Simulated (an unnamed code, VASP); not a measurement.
# MoP: VASP beside the unnamed code

Wanted: the spread between two codes on one cell, functional and k mesh. The cell is taken from a series of runs on this material, whose earlier steps may have relaxed, scaled, displaced or heated it; both programs get it as it stands.

Method: plane waves, with VASP 6.6.1 beside it; PBE, in the unnamed code.

## 1. The structure

The structure is hexagonal, space group P-6m2 (No. 187). Conventional cell: a = 3.241 Å, b = 3.241 Å, c = 3.194 Å, α = 90.00°, β = 90.00°, γ = 120.00°. Mo has 6 P at 2.46 Å nearest. P has 6 Mo at 2.46 Å nearest. Farther neighbours are not listed.

As a file:

```cif
data_structure
_symmetry_space_group_name_H-M 'P 1'
_symmetry_Int_Tables_number 1
_cell_length_a 3.2413
_cell_length_b 3.2413
_cell_length_c 3.1942
_cell_angle_alpha 90.000
_cell_angle_beta 90.000
_cell_angle_gamma 120.000
_cell_volume 29.06
loop_
_atom_site_label
_atom_site_type_symbol
_atom_site_fract_x
_atom_site_fract_y
_atom_site_fract_z
_atom_site_occupancy
Mo1 Mo 0.00000 0.00000 0.00000 1
P2 P 0.33333 0.66667 0.50000 1
```

## 2. VASP: relaxation of cell and atoms, PBE

The relaxed volume is the usual yardstick between codes: in a stiff, nearly cubic crystal its relative difference is about their pressure difference at one cell divided by the bulk modulus.

Lines of VASP's logs that name or quote its potential files are left out.

Contents of INCAR:

```
SYSTEM = MoP
PREC = Accurate
ENCUT = 500
EDIFF = 1E-07
NELM = 120
ISMEAR = 1
SIGMA = 0.2
LREAL = .FALSE.
ALGO = Normal
GGA = PE
NBANDS = 15
LASPH = .TRUE.
LORBIT = 11
LWAVE = .FALSE.
LCHARG = .FALSE.
ISIF = 3
IBRION = 2
NSW = 80
EDIFFG = -0.005
GGA_COMPAT = .FALSE.
NELMIN = 4
```

Contents of POSCAR:

```
MoP
1.0
    3.2413440000      0.0000000000      0.0000000000
   -1.6206720000      2.8070860000      0.0000000000
    0.0000000000      0.0000000000      3.1941820000
Mo P
1 1
Direct
    0.0000000000      0.0000000000      0.0000000000
    0.3333333333      0.6666666667      0.5000000000
```

Contents of KPOINTS:

```
Automatic mesh
0
Gamma
12 12 10
0 0 0
```

PAW data sets: Mo_sv and P (PBE family, release 64).

Command:

```
$ mpirun -np 1 vasp_std
```

Numbers of over 12 decimals in the logs are rounded to 6 here.

Output:

```text
[banner, memory and clock lines left out]
running    1 mpi-ranks, on    1 nodes
 distrk:  each k-point on    1 cores,    1 groups
 distr:  one band on    1 cores,    1 groups

 POSCAR found type information on POSCAR MoP
 POSCAR found :  2 types and       2 ions
 LDA part: xc-table for (Slater+PW92), standard interpolation
 POSCAR, INCAR and KPOINTS ok, starting setup
 FFT: planning ... GRIDC
 FFT: planning ... GRID_SOFT
 FFT: planning ... GRID
 WAVECAR not read
 entering main loop
       N       E                     dE             d eps       ncg     rms          rms(c)
DAV:   1     0.113702406776E+03    0.11370E+03   -0.97675E+03  3428   0.117E+03
DAV:   2    -0.163073694823E+02   -0.13001E+03   -0.12705E+03  4197   0.319E+02
DAV:   3    -0.186802225659E+02   -0.23729E+01   -0.23478E+01  4162   0.415E+01
DAV:   4    -0.186914263392E+02   -0.11204E-01   -0.11202E-01  4176   0.326E+00
DAV:   5    -0.186915241957E+02   -0.97856E-04   -0.97856E-04  4204   0.287E-01    0.211E+01
DAV:   6    -0.177182718225E+02    0.97325E+00   -0.42904E+00  3763   0.174E+01    0.491E+00
DAV:   7    -0.176770746681E+02    0.41197E-01   -0.22739E-01  3504   0.408E+00    0.386E+00
DAV:   8    -0.176665484263E+02    0.10526E-01   -0.31212E-02  4288   0.145E+00    0.299E-01
DAV:   9    -0.176665074680E+02    0.40958E-04   -0.63341E-04  3784   0.239E-01    0.190E-01
DAV:  10    -0.176665443775E+02   -0.36910E-04   -0.24557E-04  4134   0.151E-01    0.288E-02
DAV:  11    -0.176665439554E+02    0.42216E-06   -0.19752E-05  3784   0.428E-02    0.196E-02
DAV:  12    -0.176665435784E+02    0.37694E-06   -0.11557E-06  4169   0.857E-03    0.167E-03
DAV:  13    -0.176665434111E+02    0.16734E-06   -0.44357E-08  2081   0.200E-03    0.956E-04
DAV:  14    -0.176665434015E+02    0.96293E-08   -0.57431E-09  1906   0.655E-04
   1 F= -.17666543E+02 E0= -.17666447E+02  d E =-.176665E+02
 curvature:   0.00 expect dE= 0.000E+00 dE for cont linesearch  0.000E+00
 trial: gam= 0.00000 g(F)=  0.333E-44 g(S)=  0.297E-04 ort = 0.000E+00 (trialstep = 0.100E+01)
 search vector abs. value=  0.297E-04
 bond charge predicted
       N       E                     dE             d eps       ncg     rms          rms(c)
DAV:   1    -0.176670027986E+02   -0.45939E-03   -0.10661E-02  3504   0.117E+00    0.246E-01
DAV:   2    -0.176665739288E+02    0.42887E-03   -0.18850E-03  3476   0.409E-01    0.409E-02
DAV:   3    -0.176665366335E+02    0.37295E-04   -0.69592E-05  3644   0.589E-02    0.205E-02
DAV:   4    -0.176665292618E+02    0.73717E-05   -0.31632E-05  3756   0.481E-02    0.137E-02
DAV:   5    -0.176665287173E+02    0.54451E-06   -0.58204E-07  4295   0.675E-03    0.832E-03
DAV:   6    -0.176665278000E+02    0.91732E-06   -0.29207E-07  3609   0.399E-03    0.490E-04
DAV:   7    -0.176665278106E+02   -0.10667E-07   -0.13162E-08  1850   0.953E-04
   2 F= -.17666528E+02 E0= -.17666430E+02  d E =0.155908E-04
 trial-energy change:    0.000016  1 .order    0.000014   -0.000030    0.000058
 step:   0.3159(harm=  0.3405)  dis= 0.00000  next Energy=   -17.666548 (dE=-0.465E-05)
 bond charge predicted
       N       E                     dE             d eps       ncg     rms          rms(c)
DAV:   1    -0.176667679504E+02   -0.24015E-03   -0.49874E-03  3490   0.797E-01    0.169E-01
DAV:   2    -0.176665648020E+02    0.20315E-03   -0.87535E-04  3490   0.279E-01    0.280E-02
DAV:   3    -0.176665485195E+02    0.16283E-04   -0.32045E-05  3637   0.400E-02    0.141E-02
DAV:   4    -0.176665462986E+02    0.22209E-05   -0.14739E-05  3798   0.329E-02    0.951E-03
DAV:   5    -0.176665471414E+02   -0.84281E-06   -0.26466E-07  4210   0.456E-03    0.570E-03
DAV:   6    -0.176665479086E+02   -0.76724E-06   -0.13318E-07  3110   0.273E-03    0.310E-04
DAV:   7    -0.176665479026E+02    0.59517E-08   -0.70242E-09  1766   0.736E-04
   3 F= -.17666548E+02 E0= -.17666451E+02  d E =-.450118E-05
 curvature:  -0.17 expect dE=-0.811E-07 dE for cont linesearch -0.217E-07
 trial: gam=-0.04942 g(F)=  0.423E-45 g(S)=  0.477E-06 ort = 0.195E-05 (trialstep = 0.863E+00)
 search vector abs. value=  0.358E-06
 reached required accuracy - stopping structural energy minimisation
```

Parts of OUTCAR (step 2):

```text
ion  position               nearest neighbor table
   1  0.000  0.000  0.000-   2 2.46   2 2.46   2 2.46   2 2.46   2 2.46   2 2.46
   2  0.333  0.667  0.500-   1 2.46   1 2.46   1 2.46   1 2.46   1 2.46   1 2.46

  LATTYP: Found a hexagonal cell.
 ALAT       =     3.2413440000
 C/A-ratio  =     0.9854498628

 Subroutine GETGRP returns: Found 12 space group operations
 (whereof 12 operations were pure point group operations)

The static configuration has the point symmetry D_3h.

 Found    114 irreducible k-points:

   k-points           NKPTS =    114   k-points in BZ     NKDIM =    114   number of bands    NBANDS=     15

   dimension x,y,z NGX =    24 NGY =   24 NGZ =   24
   dimension x,y,z NGXF=    48 NGYF=   48 NGZF=   48

   ENCUT  =  500.0 eV  36.75 Ry    6.06 a.u.   5.91  5.91  5.82*2*pi/ulx,y,z

   NELECT =      19.0000    total number of electrons

 k-points in reciprocal lattice and weights: Automatic mesh
   0.00000000  0.00000000  0.00000000       0.001
   0.08333333 -0.00000000  0.00000000       0.004
   0.16666667 -0.00000000  0.00000000       0.004
   0.25000000 -0.00000000  0.00000000       0.004
   0.33333333 -0.00000000  0.00000000       0.004
   0.41666667  0.00000000  0.00000000       0.004
   0.50000000 -0.00000000  0.00000000       0.002
   0.08333333  0.08333333  0.00000000       0.004
   0.16666667  0.08333333  0.00000000       0.008
[...]
0.33333333  0.25000000  0.50000000       0.008
   0.33333333  0.33333333  0.50000000       0.001

 average (electrostatic) potential at core
       1 -70.1767       2 -77.5332

 E-fermi :  11.7255

 k-point     1 :       0.0000    0.0000    0.0000
  band No.  band energies     occupation
    ...
      5      -2.1147      2.00000
      6       7.6263      2.00000
      7       8.4375      2.00000
      8       8.4375      2.00000
      9      11.0550      2.00002
     10      11.9988     -0.06582
     11      11.9988     -0.06582
     12      15.7933      0.00000
     13      15.7933      0.00000
     14      17.2050      0.00000
    ...

 k-point     2 :       0.0833   -0.0000    0.0000
  band No.  band energies     occupation
    ...
      5      -1.9896      2.00000
      6       7.5467      2.00000
      7       8.3371      2.00000
      8       8.5448      2.00000
      9      10.3866      2.00000
     10      11.9487     -0.06671
     11      12.7653     -0.00000
     12      15.2608     -0.00000
     13      15.5466     -0.00000
     14      17.6596      0.00000
    ...

 k-point     3 :       0.1667   -0.0000    0.0000
  band No.  band energies     occupation
    ...
      5      -1.6285      2.00000
      6       7.0797      2.00000
      7       8.3532      2.00000
      8       8.8508      2.00000
      9       9.5341      2.00000
     10      11.8156      0.31602
     11      13.8823     -0.00000
     12      14.2495     -0.00000
     13      14.9971     -0.00000
     14      18.5139      0.00000
    ...

  Total        0.0028934      0.0028934     -0.0017445      0.0000000     -0.0000000      0.0000000
  in kB        0.1594322      0.1594322     -0.0961257      0.0000000     -0.0000000      0.0000000
  external PRESSURE =       0.0742462 kB  Pullay stress =       0.0000000 kB

  energy-cutoff  :      500.00
  volume of cell :       29.08
      direct lattice vectors                 reciprocal lattice vectors
     3.241841444  0.000000000 -0.000000000     0.308466659  0.178093324  0.000000000
    -1.620920722  2.807516799  0.000000000    -0.000000000  0.356186649 -0.000000000
    -0.000000000  0.000000000  3.194681824     0.000000000 -0.000000000  0.313020218

 POSITION                                       TOTAL-FORCE (eV/Angst)
 -----------------------------------------------------------------------------------
     -0.00000      0.00000      3.19468         0.000000     -0.000000     -0.000000
     -0.00000      1.87168      1.59734        -0.000000      0.000000      0.000000
 -----------------------------------------------------------------------------------
    total drift:                               -0.000000     -0.000003      0.000000

  FREE ENERGIE OF THE ION-ELECTRON SYSTEM (eV)
  ---------------------------------------------------
  free  energy   TOTEN  =       -17.6665479026 eV

  energy  without entropy=      -17.6662576750  energy(sigma->0) =      -17.66645116

 reached required accuracy - stopping structural energy minimisation

 total charge
# of ion       s       p       d       tot
------------------------------------------
    1        2.269   6.188   4.104  12.561
    2        1.013   1.505   0.000   2.518
--------------------------------------------------
tot          3.282   7.693   4.104  15.079

[... 3 further parts left out ...]
```

CONTCAR:

```
MoP
   1.00000000000000
     3.2418414436846006    0.0000000000000000   -0.0000000000000000
    -1.6209207218423003    2.8075167987543708    0.0000000000000000
    -0.0000000000000000    0.0000000000000000    3.1946818237879344
  Mo              P
     1     1
Direct
     0.0000000000000000    0.0000000000000000    1.0000000000000000
     0.3333333332999970    0.6666666667000030    0.5000000000000000
```

This run has no spin polarisation. Its electron count is odd, so without a moment it is a metal by construction. The run keeps the 12 symmetry operations of its start, so it cannot find a distortion of lower symmetry.

## 3. The unnamed code: relaxation of cell and atoms, PBE

The unnamed code runs on its default PAW (the set named soft_2) files.

The same cell, functional, mesh and smearing now go to the unnamed code, which takes its cutoff from its data sets.

Contents of input.yaml:

```yaml
crystal:
  lattice:
    - [3.2413437326, 0.0, 0.0]
    - [-1.6206718663, 2.8070860149, 0.0]
    - [0.0, 0.0, 3.1941816377]
  atoms:
    - { symbol: Mo, position: [0.0, 0.0, 0.0] }
    - { symbol: P, position: [0.3333333333, 0.6666666667, 0.5] }
kpoints:
  mp_grid: { grid: [12, 12, 10] }
hamiltonian:
  xc: pbe
scf:
  occupations: { method: methfessel_paxton, width: 0.2 }
output:
  forces: true
  stress: true
  eigenvalues: true
relax:
  adjacent_minimum: "off"
  f_tol: 0.001
  max_steps: 60
  cell: { stress_tol: 0.01 }
```

Command:

```
$ dft run input.yaml --threads 4 --pin off --max-ram 10240MiB --backend cpu --events-out ev --progress --plain --runs-dir out
```

Output:

```text
Engine: dft, aarch64-unknown-linux-gnu
Pseudopotentials: kind: paw
Pseudopotential: Mo, paw, valence charge 14, recommended cutoff 420 eV (normal), Mo.paw
Pseudopotential: P, paw, valence charge 5, recommended cutoff 420 eV (normal), P.paw
Functional definition: PBE
  parameter kappa = 0.804
  parameter beta = 0.066725
  exchange = pbe_x(kappa = kappa, mu = beta*pi^2/3)
  correlation = pbe_c(beta = beta)
Crystal: 2 atoms, lattice volume = 29.063 Å³
Basis set: ecut = 420 eV, 575 PW (Γ), exchange–correlation on 48×48×48 points (8 copies of the dense FFT grid, shifted against one another)
Bands: 14, of which v1, the nominal top of the filled ones, is band 10 counted from 1 (9 counted from 0)
Symmetry: 12 space group operations
Space group: P-6m2 (ITA 187), of the structure as read, at distance tolerance 3.1e-5 Å
k-points: 114 of 1440 (time reversal used)
Non-local potential: Mo, projectors of the file, l = 0: 3, l = 1: 2, l = 2: 2, l = 3: 1
Non-local potential: P, projectors of the file, l = 0: 2, l = 1: 2, l = 2: 2
PAW form: soft (Blöchl's): semilocal exchange-correlation on the pseudo side does not see the compensation charge
PAW one-centre angular grid: Mo, 590 points (default); XC on 64 Gauss nodes
PAW one-centre angular grid: P, 110 points (default); XC on 64 Gauss nodes
Initial density: superposition of atomic densities (neutral atoms: chi_scale 0, normalization atom), corrected by the library's trained network
Initial wavefunctions: pseudopotential atomic-orbital guess
Functional: x = pbe(κ = 0.804, μ = 0.219515), c = pbe(β = 0.066725)
SCF iter   1: F=—  HF=-5713.063173 eV  |F-HF|=—  |Δ(HF+E_count)|=         —  Δρ=6.66e-3  dr2=5.07e-3  ethr=1.77e-3  ⟨swp⟩=5.0  Hψ=9117  notcnv=0
preconditioner: auto → none  [metal: Δε(μ)=0.052 eV  Ē_g=8.736 eV  σ=0.200 eV  W_gap=0.22  n_scr=8 (ndim 8)  ℏωp=22.8 eV  f_vac=0.000  D(μ)=0.91/eV (n_scr^D=8)  sad-step TF]
SCF iter   2: F=—  HF=-5713.064229 eV  |F-HF|=—  |Δ(HF+E_count)|=   1.06e-3  S|Δr|=    0.00e0  Δρ=3.92e-3  dr2=2.06e-3  ethr=2.67e-5  ⟨swp⟩=1.1  Hψ=2525  notcnv=0
SCF iter   3: F=—  HF=-5713.064882 eV  |F-HF|=—  |Δ(HF+E_count)|=   6.53e-4  S|Δr|=    0.00e0  Δρ=2.67e-4  dr2=1.14e-5  ethr=1.09e-5  ⟨swp⟩=2.1  Hψ=2210  notcnv=0
SCF iter   4: F=—  HF=-5713.064883 eV  |F-HF|=—  |Δ(HF+E_count)|=   8.88e-7  S|Δr|=    0.00e0  Δρ=6.03e-5  dr2=6.23e-7  ethr=6.00e-8  ⟨swp⟩=2.0  Hψ=2572  notcnv=0
SCF iter   5: F=-5713.064883 eV  HF=-5713.064883 eV  |F-HF|=9.87e-10  |Δ(HF+E_count)|=   1.77e-7  S|Δr|=    0.00e0  Δρ=1.26e-5  dr2=3.11e-8  ethr=5.26e-10  ⟨swp⟩=6.4  Hψ=7395  notcnv=0
SCF 1 converged in 5 iterations: F = -5713.064883 eV  dr2 = 3.11e-8
  greatest PAW one-centre occupation: 0.998 electrons in one spin orbital (limit 2), on the Mo atom at site 0 (counted from 0), in its partial waves of l = 0
relax step   1: F+E_penalty+E_count = -5713.06488311 eV  Δ(F+E_penalty+E_count) = +0.000e0 eV  max|allowed force component| = 9.252e-18 eV/Å  Δτ_max = 0.0000 Å  P = -0.015 GPa  Ω = 29.063 Å³  (5 SCF iters, dr2 threshold 1.00e-7 eV, accepted)
[...]
relax step   2: F+E_penalty+E_count = -5713.06488385 eV  Δ(F+E_penalty+E_count) = -7.405e-7 eV  max|allowed force component| = 2.313e-17 eV/Å  Δτ_max = 0.0000 Å  P = +0.005 GPa  Ω = 29.060 Å³  energy of the carried Pulay correction = +6.579e-7 eV  (3 SCF iters, dr2 threshold 5.78e-10 eV, accepted)
[...]
relax step   3: F+E_penalty+E_count = -5713.06488349 eV  Δ(F+E_penalty+E_count) = +3.592e-7 eV  max|allowed force component| = 1.041e-17 eV/Å  Δτ_max = 0.0000 Å  P = +0.005 GPa  Ω = 29.060 Å³  stress off target by 6.77e-3 GPa  SCF on the basis re-selected at this cell (its energy is not comparable with the rows above)  (4 SCF iters)
basis re-selected at this cell: Δ(F+E_penalty+E_count) = +3.592e-7 eV, ΔP = +0.000 GPa vs the last step (what re-selecting the basis moved, of the pressure what is left beyond the Pulay correction that the steps carried, after the strain that the cell walked since its last selection, with what the two solves' SCF thresholds leave and, on support functions, any second-order correction that the steps lacked; it is no m [...]
SCF converged after 4 iterations
Stability not checked: this state was not tested for a lower state beside it, because cold or Methfessel-Paxton smearing, or corrected tetrahedra, fill the levels in a way that the test cannot read (fill_not_monotonic; see scf.lower_state_search)
Free energy (F): -5713.064883 eV
Harris-Foulkes:  -5713.064883 eV  (|F-HF|=9.09e-13)
Internal energy: -5713.064598 eV  (E = F + TS)
E sigma→0 (E₀):  -5713.064812 eV
Entropy (-TS):   -0.000286 eV (-0.143 meV/atom)
Fermi energy:    17.008324 eV
--- Per-component energies (eV) ---
  E_band       = -66.946752
  E_kinetic    = 516.636741
  E_local      = -1034.879497  (includes V_loc(G=0)·N_el)
  E_nonlocal   = 176.234459
  E_hartree    = 359.782307
  E_xc         = -247.243227
  E_vxc        = -292.870137  (∫ρ·V_xc dr)
  E_paw        = -3770.779613  (= ΣΔE_a)
  E_vpaw       = -151.632988  (= ΣTr[D̂ρ^β])
  E_aug_tail   = 0.000053  (compensation charges beyond the density's cutoff)
  E_ewald      = -1712.815819
  E_smearing   = -0.000286  (= −TS)
  E_closure    = 0.000000  (closes the sum)
  Σ components = -5713.064883   (vs F -5713.064883, Δ=0.00e0)
--- Forces (eV/Å), atoms counted from 1 ---
  atom   1  Mo    -0.00000000    -0.00000000     0.00000000
  atom   2  P     -0.00000000    -0.00000000    -0.00000000
  max |Σ_I F_I| component: 2.31e-16 eV/Å
--- Stress (GPa, compression-positive) ---
        0.006767       0.000000       0.000000
        0.000000       0.006767      -0.000000
        0.000000      -0.000000       0.000353
  P = ⅓ Tr σ = 0.0046 GPa (0.046 kbar)
--- Band table (eV; the first three rows and the last of 114) ---
  k-point 0: bands = [... 6 lower, 13.7208, 13.7208, 16.3397, 17.2810, 17.2810, 21.0788, 21.0788, 22.4816]
  k-point 1: bands = [... 6 lower, 13.7962, 13.7962, 16.2727, 16.8886, 16.8886, 21.3679, 21.3679, 22.6221]
  k-point 2: bands = [... 6 lower, 13.9993, 13.9993, 16.1462, 16.1462, 16.4485, 21.4572, 21.4572, 22.9925]
  k-point 113: bands = [... 6 lower, 11.3432, 13.7929, 15.7303, 18.5375, 20.2137, 21.1364, 21.2529, 21.8922]
--- Relaxed structure (2 steps of the walk, 2 accepted, 1 SCFs on fresh bases) ---
  F+E_penalty+E_count = -5713.06488349 eV   max|allowed force component| = 1.041e-17 eV/Å   (the final SCF, on the basis selected at the relaxed cell)
  cell:  # Å, volume = 29.0602 Å³
    - [3.241187, 0, 0]
    - [-1.620594, 2.806950, 0]
    - [0, 0, 3.194183]
  atoms:
    - { symbol: Mo, position: [0, -3.700743415524895e-17, 0] }
    - { symbol: P, position: [0.333333, 0.666667, 0.5] }
```

The job ended after 3.9 s (4 threads of Arm Neoverse V1, shared host; peak memory 0.38 GiB).

## 4. Differences

Known differences besides the potentials themselves: the cutoff is 420 eV in the unnamed code and 500 eV in VASP; the unnamed code adds a Pulay correction to the stress that steers its cell, VASP none. Total energies have different zeros and are not compared.

The two programs side by side:

| quantity | unnamed code | VASP | difference |
| --- | --- | --- | --- |
| volume (Å³) | 29.06 | 29.08 | -0.06 % |
| edge a after relaxation, in the typed setting (Å) | 3.241 | 3.242 | -0.02 % |
| edge c after relaxation, in the typed setting (Å) | 3.194 | 3.195 | -0.02 % |

## 5. Outcome

| Property | Result |
| --- | --- |
| difference in volume (relaxation of cell and atoms, PBE) | -0.056 % |

The difference in volume is -0.056 % (relaxation of cell and atoms, PBE), within the 1.2 % picked in this series as the mark of a large difference, as far as the stopping tolerances let one tell. How closely two codes agree says nothing of how well the functional describes the real material.

[Lines on the potential files, build, host, timing and source positions are cut from VASP's logs without a mark.]

[Logs are printed without paths, hosts, clocks, repeated set-up lines and the standing remarks that a program may print on its own settings, such as how far it seeks lower states.]

[Hosts, paths, dates, database ids (printed as entryN), source tags and the programs' standing remarks are cut or masked in the printed files.]

[VASP runs that did not converge can be left out without a line of their own.]
